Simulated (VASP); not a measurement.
# Mg3Au (P6_3/mmc) in VASP: further runs

Mg3Au is run at these levels: r2SCAN; tasks: single point.

All numbers are computed with VASP 6.6.1; they aren't measurements. Logs are shortened: lines on timing, memory, paths and dates and some standing lists are left out, and cuts for length are marked.

### Step 1. The cell of the first run

Symmetry: P6_3/mmc, No. 194, hexagonal system. Conventional cell: a = 4.600 Å, b = 4.600 Å, c = 9.447 Å, α = 90.00°, β = 90.00°, γ = 120.00°. Mg (site symmetry 3m) has 8 Mg at 2.99 to 3.23 Å and 3 Au at 3.05 Å within 3.9 Å. Within 3.5 Å of Mg (site symmetry -6m2) lie 3 Au at 2.66 Å and 8 Mg at 3.05 to 3.23 Å. Within 3.5 Å of Au (site symmetry -6m2) lie 9 Mg at 2.66 to 3.05 Å.

### Step 2. Single point, r2SCAN

POSCAR

```
Mg3Au
1.0
    4.6002567485      0.0000000000      0.0000000000
   -2.3001283742      3.9839392081      0.0000000000
    0.0000000000      0.0000000000      9.4473613891
Mg Au
6 2
Direct
    0.3333333333      0.6666666667      0.5917656941
    0.6666666667      0.3333333333      0.0917656941
    0.3333333333      0.6666666667      0.9082343059
    0.6666666667      0.3333333333      0.4082343059
    0.3333333333      0.6666666667      0.2500000000
    0.6666666667      0.3333333333      0.7500000000
    0.0000000000      0.0000000000      0.2500000000
    0.0000000000      0.0000000000      0.7500000000
```

INCAR.step1

```
PREC     = Accurate       # precision mode
ENCUT    = 520            # plane-wave cutoff, eV
ISMEAR   = -1             # smearing method
SIGMA    = 0.1            # smearing width, eV
LREAL    = F              # projectors in reciprocal space
LASPH    = T              # aspherical terms in the spheres
NELM     = 80             # most SCF steps
NBANDS   = 27             # bands
GGA      = PE             # functional
ALGO     = Normal         # electronic algorithm
EDIFF    = 1E-4           # SCF threshold, eV
LWAVE    = T              # write WAVECAR
LCHARG   = F              # write CHGCAR
```

INCAR.step2

```
PREC     = Accurate       # precision mode
ENCUT    = 520            # plane-wave cutoff, eV
EDIFF    = 1E-7           # SCF threshold, eV
ISMEAR   = -1             # smearing method
SIGMA    = 0.1            # smearing width, eV
LREAL    = F              # projectors in reciprocal space
LASPH    = T              # aspherical terms in the spheres
NELM     = 80             # most SCF steps
ALGO     = Normal         # electronic algorithm
ISIF     = 2              # what is computed and relaxed
LWAVE    = F              # write WAVECAR
LCHARG   = F              # write CHGCAR
METAGGA  = R2SCAN         # meta-GGA
LMIXTAU  = T            
NBANDS   = 27             # bands
ISTART   = 1
```

KPOINTS

```
Automatic mesh
0
Gamma
  8 8 4
```

Potentials or basis: VASP PAW PBE potentials, release 64 (Mg, Au).

Run with:

```sh
$ cat potpaw_PBE.64/Mg/POTCAR potpaw_PBE.64/Au/POTCAR > POTCAR
$ cp INCAR.step1 INCAR
$ mpirun -np 1 vasp_std > vasp.out
$ cp INCAR.step2 INCAR
$ mpirun -np 1 vasp_std > vasp.out
```

OUTCAR:

```text
PREC = Accurate
   ENCUT = 520
   EDIFF = 1E-7
   ISMEAR = -1
   LREAL = F
   LASPH = T
   NELM = 80
   ISIF = 2
   METAGGA = R2SCAN
   ISTART = 1

 ion  position               nearest neighbor table
   1  0.333  0.667  0.592-   3 2.99   6 3.05   8 3.05   6 3.05   8 3.05   8 3.05   6 3.05   4 3.17
                             4 3.17   4 3.17   5 3.23
   2  0.667  0.333  0.092-   4 2.99   5 3.05   7 3.05   5 3.05   7 3.05   7 3.05   5 3.05   3 3.17
                             3 3.17   3 3.17   6 3.23
   3  0.333  0.667  0.908-   1 2.99   6 3.05   8 3.05   6 3.05   8 3.05   8 3.05   6 3.05   2 3.17
                             2 3.17   2 3.17   5 3.23
   4  0.667  0.333  0.408-   2 2.99   5 3.05   7 3.05   5 3.05   7 3.05   7 3.05   5 3.05   1 3.17
                             1 3.17   1 3.17   6 3.23
   5  0.333  0.667  0.250-   7 2.66   7 2.66   7 2.66   2 3.05   4 3.05   2 3.05   4 3.05   2 3.05
                             4 3.05   3 3.23   1 3.23
   6  0.667  0.333  0.750-   8 2.66   8 2.66   8 2.66   3 3.05   1 3.05   3 3.05   1 3.05   1 3.05
                             3 3.05   2 3.23   4 3.23
   7  0.000  0.000  0.250-   5 2.66   5 2.66   5 2.66   2 3.05   4 3.05   4 3.05   2 3.05   4 3.05
                             2 3.05
   8  0.000  0.000  0.750-   6 2.66   6 2.66   6 2.66   1 3.05   3 3.05   1 3.05   3 3.05   1 3.05
                             3 3.05

  LATTYP: Found a hexagonal cell.
 ALAT       =     4.6002567485
 C/A-ratio  =     2.0536595902

  Lattice vectors:

 A1 = (   4.6002567485,   0.0000000000,   0.0000000000)
 A2 = (  -2.3001283742,   3.9839392081,   0.0000000000)
 A3 = (   0.0000000000,   0.0000000000,   9.4473613891)

Analysis of symmetry for initial positions (statically):
=====================================================================
 Subroutine PRICEL returns:
 Original cell was already a primitive cell.

 Routine SETGRP: Setting up the symmetry group for a
 hexagonal supercell.

 Subroutine GETGRP returns: Found 24 space group operations
 (whereof 12 operations were pure point group operations)
 out of a pool of 24 trial point group operations.

The static configuration has the point symmetry D_3d.
 The point group associated with its full space group is D_6h.

Analysis of symmetry for dynamics (positions and initial velocities):
=====================================================================
 Subroutine PRICEL returns:
 Original cell was already a primitive cell.

 Routine SETGRP: Setting up the symmetry group for a
 hexagonal supercell.

 Subroutine GETGRP returns: Found 24 space group operations
 (whereof 12 operations were pure point group operations)
 out of a pool of 24 trial point group operations.

The dynamic configuration has the point symmetry D_3d.
 The point group associated with its full space group is D_6h.

 Subroutine INISYM returns: Found 24 space group operations
 (whereof 12 operations are pure point group operations),
 and found     1 'primitive' translations

----------------------------------------------------------------------------------------

                                     Primitive cell

  volume of cell :     173.1431

  direct lattice vectors                    reciprocal lattice vectors
     4.600256748  0.000000000  0.000000000     0.217379171  0.125503923  0.000000000
    -2.300128374  3.983939208  0.000000000     0.000000000  0.251007846  0.000000000
     0.000000000  0.000000000  9.447361389     0.000000000  0.000000000  0.105849661

  length of vectors
     4.600256748  4.600256748  9.447361389     0.251007846  0.251007846  0.105849661

  position of ions in fractional coordinates (direct lattice)
     0.333333333  0.666666667  0.591765694
     0.666666667  0.333333333  0.091765694
     0.333333333  0.666666667  0.908234306
     0.666666667  0.333333333  0.408234306
     0.333333333  0.666666667  0.250000000
     0.666666667  0.333333333  0.750000000
     0.000000000  0.000000000  0.250000000
     0.000000000  0.000000000  0.750000000

  ion indices of the primitive-cell ions
   primitive index   ion index
                 1           1
                 2           2
                 3           3
                 4           4
                 5           5
                 6           6
                 7           7
                 8           8

----------------------------------------------------------------------------------------

 KPOINTS: Automatic mesh

Automatic generation of k-mesh.
 Grid dimensions read from file:
 generate k-points for:    8    8    4

 Generating k-lattice:

  Cartesian coordinates                     Fractional coordinates (reciprocal lattice)
     0.027172396  0.015687990  0.000000000     0.125000000  0.000000000  0.000000000
     0.000000000  0.031375981  0.000000000     0.000000000  0.125000000  0.000000000
     0.000000000  0.000000000  0.026462415     0.000000000  0.000000000  0.250000000

  Length of vectors
     0.031375981  0.031375981  0.026462415

  Shift w.r.t. Gamma in fractional coordinates (k-lattice)
     0.000000000  0.000000000  0.000000000

 Subroutine IBZKPT returns following result:
 ===========================================

 Found     30 irreducible k-points:

 Following reciprocal coordinates:
            Coordinates               Weight
  0.000000  0.000000  0.000000      1.000000
  0.125000 -0.000000  0.000000      6.000000
  0.250000 -0.000000  0.000000      6.000000
  0.375000  0.000000  0.000000      6.000000
  0.500000 -0.000000  0.000000      3.000000
  0.125000  0.125000  0.000000      6.000000
[... 16 lines left out ...]
  0.250000 -0.000000  0.500000      6.000000
  0.375000  0.000000  0.500000      6.000000
 [... further k-points ...]
   k-points           NKPTS =     30   k-points in BZ     NKDIM =     30   number of bands    NBANDS=     27
   number of dos      NEDOS =    301   number of ions     NIONS =      8
   total plane-waves  NPLWV =  90720
   dimension x,y,z NGX =    36 NGY =   36 NGZ =   70
   dimension x,y,z NGXF=    72 NGYF=   72 NGZF=  140
   ions per type =               6   2
   NGX,Y,Z   is equivalent  to a cutoff of  13.01, 13.01, 12.32 a.u.
   NGXF,Y,Z  is equivalent  to a cutoff of  26.02, 26.02, 24.64 a.u.
 SYSTEM =  unknown system
   PREC   = accura    normal or accurate (medium, high low for compatibility)
   ISTART =      1    job   : 0-new  1-cont  2-samecut
   ICHARG =      0    charge: 1-file 2-atom 10-const
   ISPIN  =      1    spin polarized calculation?
   LNONCOLLINEAR =      F non collinear calculations
   LSORBIT =      F    spin-orbit coupling
   LASPH  =      T    aspherical Exc in radial PAW
   ENCUT  =  520.0 eV  38.22 Ry    6.18 a.u.   8.55  8.55 17.57*2*pi/ulx,y,z
   NELM   =     80;   NELMIN=  2; NELMDL=  0     # of ELM steps
   EDIFF  = 0.1E-06   stopping-criterion for ELM
   LREAL  =      F    real-space projection
   EDIFFG = 0.1E-05   stopping-criterion for IOM
   NSW    =      0    number of steps for IOM
   IBRION =     -1    ionic relax: 0-MD 1-quasi-New 2-CG
   NFREE  =      0    steps in history (QN), initial steepest desc. (CG)
   ISIF   =      2    stress and relaxation
   ISYM   =      2    0-nonsym 1-usesym 2-fastsym
   POTIM  = 0.5000    time-step for ionic-motion
   TEBEG  =    0.0;   TEEND  =   0.0 temperature during run
   PSTRESS=    0.0 pullay stress
   NELECT =      34.0000    total number of electrons
   NUPDOWN=      -1.0000    fix difference up-down
   EMIN   =  10.00;   EMAX   =-10.00  energy-range for DOS
   EFERMI =   0.00;   METHOD = LEGACY
   ISMEAR =    -1;   SIGMA  =   0.10  broadening in eV -4-tet -1-fermi 0-gaus
   EFERMI_NEDOS =   21; number of points for ismear=-14 and -15
   IALGO  =     38    algorithm
   IMIX   =      4    mixing-type and parameters
     AMIX     =   0.40;   BMIX     =  1.00
     AMIX_MAG =   1.60;   BMIX_MAG =  1.00
  volume/ion in A,a.u.               =      21.64       146.05
  Fermi-wavevector in a.u.,A,eV,Ry     =   0.951552  1.798173 12.319422  0.905452
  Thomas-Fermi vector in A             =   2.080033
   LORBIT       =      0    0 simple, 1 ext, 2 COOP (PROOUT), +10 PAW based schemes
   METAGGA = R2SCAN    functional components
   LHFCALC =     F    Hartree Fock is set to
   AEXX    =    0.0000 exact exchange contribution
   IVDW    =     0    specifies the selected vdW correction
   LEPSILON=     F    determine dielectric tensor
   LRPA    =     F    only Hartree local field effects (RPA)
 non-spin polarized calculation
  energy-cutoff  :      520.00
  volume of cell :      173.14
 maximum number of plane-waves:      4721
 NGX is ok and might be reduce to    36
   NGX = 17   NGY = 17   NGZ = 35

 number of electron      33.9999998 magnetization

 Free energy of the ion-electron system (eV)
  ---------------------------------------------------
  ext. energy  EPLUGINS =         0.00000000
  ---------------------------------------------------
  free energy    TOTEN  =      -127.67970784 eV

  energy without entropy =     -127.59011119  energy(sigma->0) =     -127.63490951

 E-fermi :   3.7219     XC(G=0):  -9.8646

 val. band max:        3.6927683801   @ k =   0.0000   0.0000   0.0000
 cond. band min:       3.7694422857   @ k =   0.2500   0.1250   0.0000
 fundamental gap:      0.0766739056
 Fermi energy:         3.7218646503

 k-point     1 :       0.0000    0.0000    0.0000
  band No.  band energies     occupation
      1      -4.3745      2.00000
      2      -3.5652      2.00000
      3      -1.5297      2.00000
      4      -1.5297      2.00000
      5      -1.4965      2.00000
      6      -1.4965      2.00000
[... 19 lines left out ...]
     26       8.5640      0.00000
     27       8.5640      0.00000

 k-point     2 :       0.1250   -0.0000    0.0000
  band No.  band energies     occupation
      1      -4.2039      2.00000
      2      -3.3976      2.00000
      3      -1.5643      2.00000
      4      -1.5225      2.00000
      5      -1.4757      2.00000
      6      -1.4448      2.00000
[... 19 lines left out ...]
     26       8.6366      0.00000
     27       9.4283      0.00000

 k-point     3 :       0.2500   -0.0000    0.0000
  band No.  band energies     occupation
      1      -3.7053      2.00000
      2      -2.9231      2.00000
      3      -1.6386      2.00000
      4      -1.5579      2.00000
      5      -1.4529      2.00000
      6      -1.3356      2.00000
[... 594 lines left out ...]
      1      -3.3860      2.00000
      2      -3.3860      2.00000
      3      -1.6078      2.00000
      4      -1.6078      2.00000
      5      -1.3240      2.00000
      6      -1.3240      2.00000
[... 19 lines left out ...]
     26       8.5468      0.00000
     27       9.7572      0.00000

 k-point    24 :       0.3750    0.0000    0.5000
  band No.  band energies     occupation
      1      -2.6877      2.00000
      2      -2.6877      2.00000
      3      -1.6036      2.00000
      4      -1.6036      2.00000
      5      -1.2011      2.00000
      6      -1.2011      2.00000
[... 19 lines left out ...]
     26       9.0115      0.00000
     27       9.5900      0.00000

 [... further k-points ...]

------------------------ aborting loop because EDIFF is reached ----------------------------------------

  FORCE on cell =-STRESS in cart. coord.  units (eV):
  Direction    XX          YY          ZZ          XY          YZ          ZX
  --------------------------------------------------------------------------------------
  -------------------------------------------------------------------------------------
  Total       -0.4339679     -0.4339679     -0.3781233     -0.0000000      0.0000000      0.0000000
  in kB       -4.0157153     -4.0157153     -3.4989580     -0.0000000      0.0000000      0.0000000
  external PRESSURE =      -3.8434629 kB  Pullay stress =       0.0000000 kB

 VOLUME and BASIS-vectors are now :
 -----------------------------------------------------------------------------
  energy-cutoff  :      520.00
  volume of cell :      173.14
      direct lattice vectors                 reciprocal lattice vectors
     4.600256748  0.000000000  0.000000000     0.217379171  0.125503923  0.000000000
    -2.300128374  3.983939208  0.000000000     0.000000000  0.251007846  0.000000000
     0.000000000  0.000000000  9.447361389     0.000000000  0.000000000  0.105849661

 POSITION                                       TOTAL-FORCE (eV/Angst)
 -----------------------------------------------------------------------------------
     -0.00000      2.65596      5.59062         0.000000     -0.000000      0.012893
      2.30013      1.32798      0.86694        -0.000000     -0.000000      0.012893
     -0.00000      2.65596      8.58042         0.000000      0.000000     -0.012893
      2.30013      1.32798      3.85674        -0.000000      0.000000     -0.012893
     -0.00000      2.65596      2.36184         0.000000      0.000000     -0.000000
      2.30013      1.32798      7.08552        -0.000000     -0.000000     -0.000000
      0.00000      0.00000      2.36184        -0.000000     -0.000000      0.000000
      0.00000      0.00000      7.08552         0.000000      0.000000      0.000000
 -----------------------------------------------------------------------------------
    total drift:                                0.000000     -0.000000      0.000000

  FREE ENERGIE OF THE ION-ELECTRON SYSTEM (eV)
  ---------------------------------------------------
  free  energy   TOTEN  =      -127.6797078392 eV

  energy  without entropy=     -127.5901111888  energy(sigma->0) =     -127.63490951
```

Run time: 21 min. Hardware: 1 thread of Intel Xeon 8259CL, shared host; peak memory 0.4 GiB.

What came out:

| Item | Value |
| --- | --- |
| Free energy | -127.6797 eV |
| Pressure | -0.4 GPa |
| Largest force | 0.013 eV/Å |
| Band gap on the k mesh | zero (bands 17 and 18 overlap by 3.68 eV) |

Forces on the atoms (eV/Å):
```
Mg   0.000  0.000  0.013
Mg   0.000  0.000  0.013
Mg   0.000  0.000 -0.013
Mg   0.000  0.000 -0.013
Mg   0.000  0.000  0.000
Mg   0.000  0.000  0.000
Au   0.000  0.000  0.000
Au   0.000  0.000  0.000
```

Levels at points of the mesh, in eV from the Fermi level:
```
           k point  band 15  band 16  band 17  band 18  band 19  band 20
(0.00, 0.00, 0.00)    -0.03     2.09     2.09     2.91     2.91     3.11
(0.50, 0.00, 0.00)    -2.11    -1.47    -0.55     0.50     0.85     1.39
(0.00, 0.00, 0.50)     2.48     2.48     2.48     2.48     2.79     2.79
(0.50, 0.00, 0.50)    -0.80    -0.80    -0.12    -0.12    -0.11    -0.11
```

Caveat: the PAW data sets were made with another functional, which shifts forces and pressure a little; spin-orbit coupling is left out, which moves the levels of the heavy elements.

### Step 3. Single point, r2SCAN

This run uses another cell than the first one, of 20.34 Å³/atom.

POSCAR

```
Mg3Au
1.0
    4.5063476108     -0.0000000029      0.0000000000
   -2.2531738029      3.9026115107      0.0000000000
    0.0000000000      0.0000000000      9.2545039800
Mg Au
6 2
Direct
    0.3333333333      0.6666666667      0.5897476160
    0.6666666667      0.3333333333      0.0897476160
    0.3333333333      0.6666666667      0.9102523840
    0.6666666667      0.3333333333      0.4102523840
    0.3333333333      0.6666666667      0.2500000000
    0.6666666667      0.3333333333      0.7500000000
    0.0000000000      0.0000000000      0.2500000000
    0.0000000000      0.0000000000      0.7500000000
```

INCAR.step1

```
ALGO = Normal
EDIFF = 1E-4
ENCUT = 520
GGA = PE
ISMEAR = -1
LASPH = True
LCHARG = False
LREAL = False
LWAVE = True
NBANDS = 27
NELM = 60
PREC = Accurate
SIGMA = 0.1
```

INCAR.step2

```
ALGO = Normal
EDIFF = 1E-7
ENCUT = 520
ISIF = 2
ISMEAR = -1
ISTART = 1
LASPH = True
LCHARG = False
LMIXTAU = True
LREAL = False
LWAVE = False
METAGGA = R2SCAN
NBANDS = 27
NELM = 60
PREC = Accurate
SIGMA = 0.1
```

KPOINTS

```
k-points
0
Gamma
  9 9 4
```

Potentials or basis: VASP PAW PBE potentials, release 64 (Mg, Au).

Run with:

```sh
$ cat potpaw_PBE.64/Mg/POTCAR potpaw_PBE.64/Au/POTCAR > POTCAR
$ cp INCAR.step1 INCAR
$ mpirun -np 1 vasp_std > vasp.out
$ cp INCAR.step2 INCAR
$ mpirun -np 1 vasp_std > vasp.out
```

It took 22 min on 1 thread of Intel Xeon 8259CL, shared host; peak memory 0.41 GiB.

Results (log left out):

```yaml
Free_energy: -127.5985 eV
Pressure: 3.1 GPa
Largest_force: 0.012 eV/Å
Band_gap_on_the_k_mesh: zero (bands 17 and 18 overlap by 3.90 eV)
```

Forces on the atoms (eV/Å):
```
Mg   0.000  0.000  0.012
Mg   0.000  0.000  0.012
Mg   0.000  0.000 -0.012
Mg   0.000  0.000 -0.012
Mg   0.000  0.000  0.000
Mg   0.000  0.000  0.000
Au   0.000  0.000  0.000
Au   0.000  0.000  0.000
```

Stress tensor (GPa, compression positive):
```
3.58 0.00 0.00
0.00 3.58 0.00
0.00 0.00 2.10
```

Levels at points of the mesh, in eV from the Fermi level:
```
           k point  band 13  band 14  band 15  band 16  band 17  band 18  band 19  band 20  band 21  band 22
(0.00, 0.00, 0.00)    -4.21    -0.44     0.03     2.11     2.11     3.04     3.04     3.22     3.22     3.52
(0.00, 0.00, 0.50)    -3.03    -3.03     2.54     2.54     2.54     2.54     2.86     2.86     3.34     3.34
```

Caveat: the cell stands under pressure; the PAW data sets were made with another functional, which shifts forces and pressure a little; spin-orbit coupling is left out, which moves the levels of the heavy elements.

The gap in the log of VASP goes by the Fermi energy; the results here count the filled bands.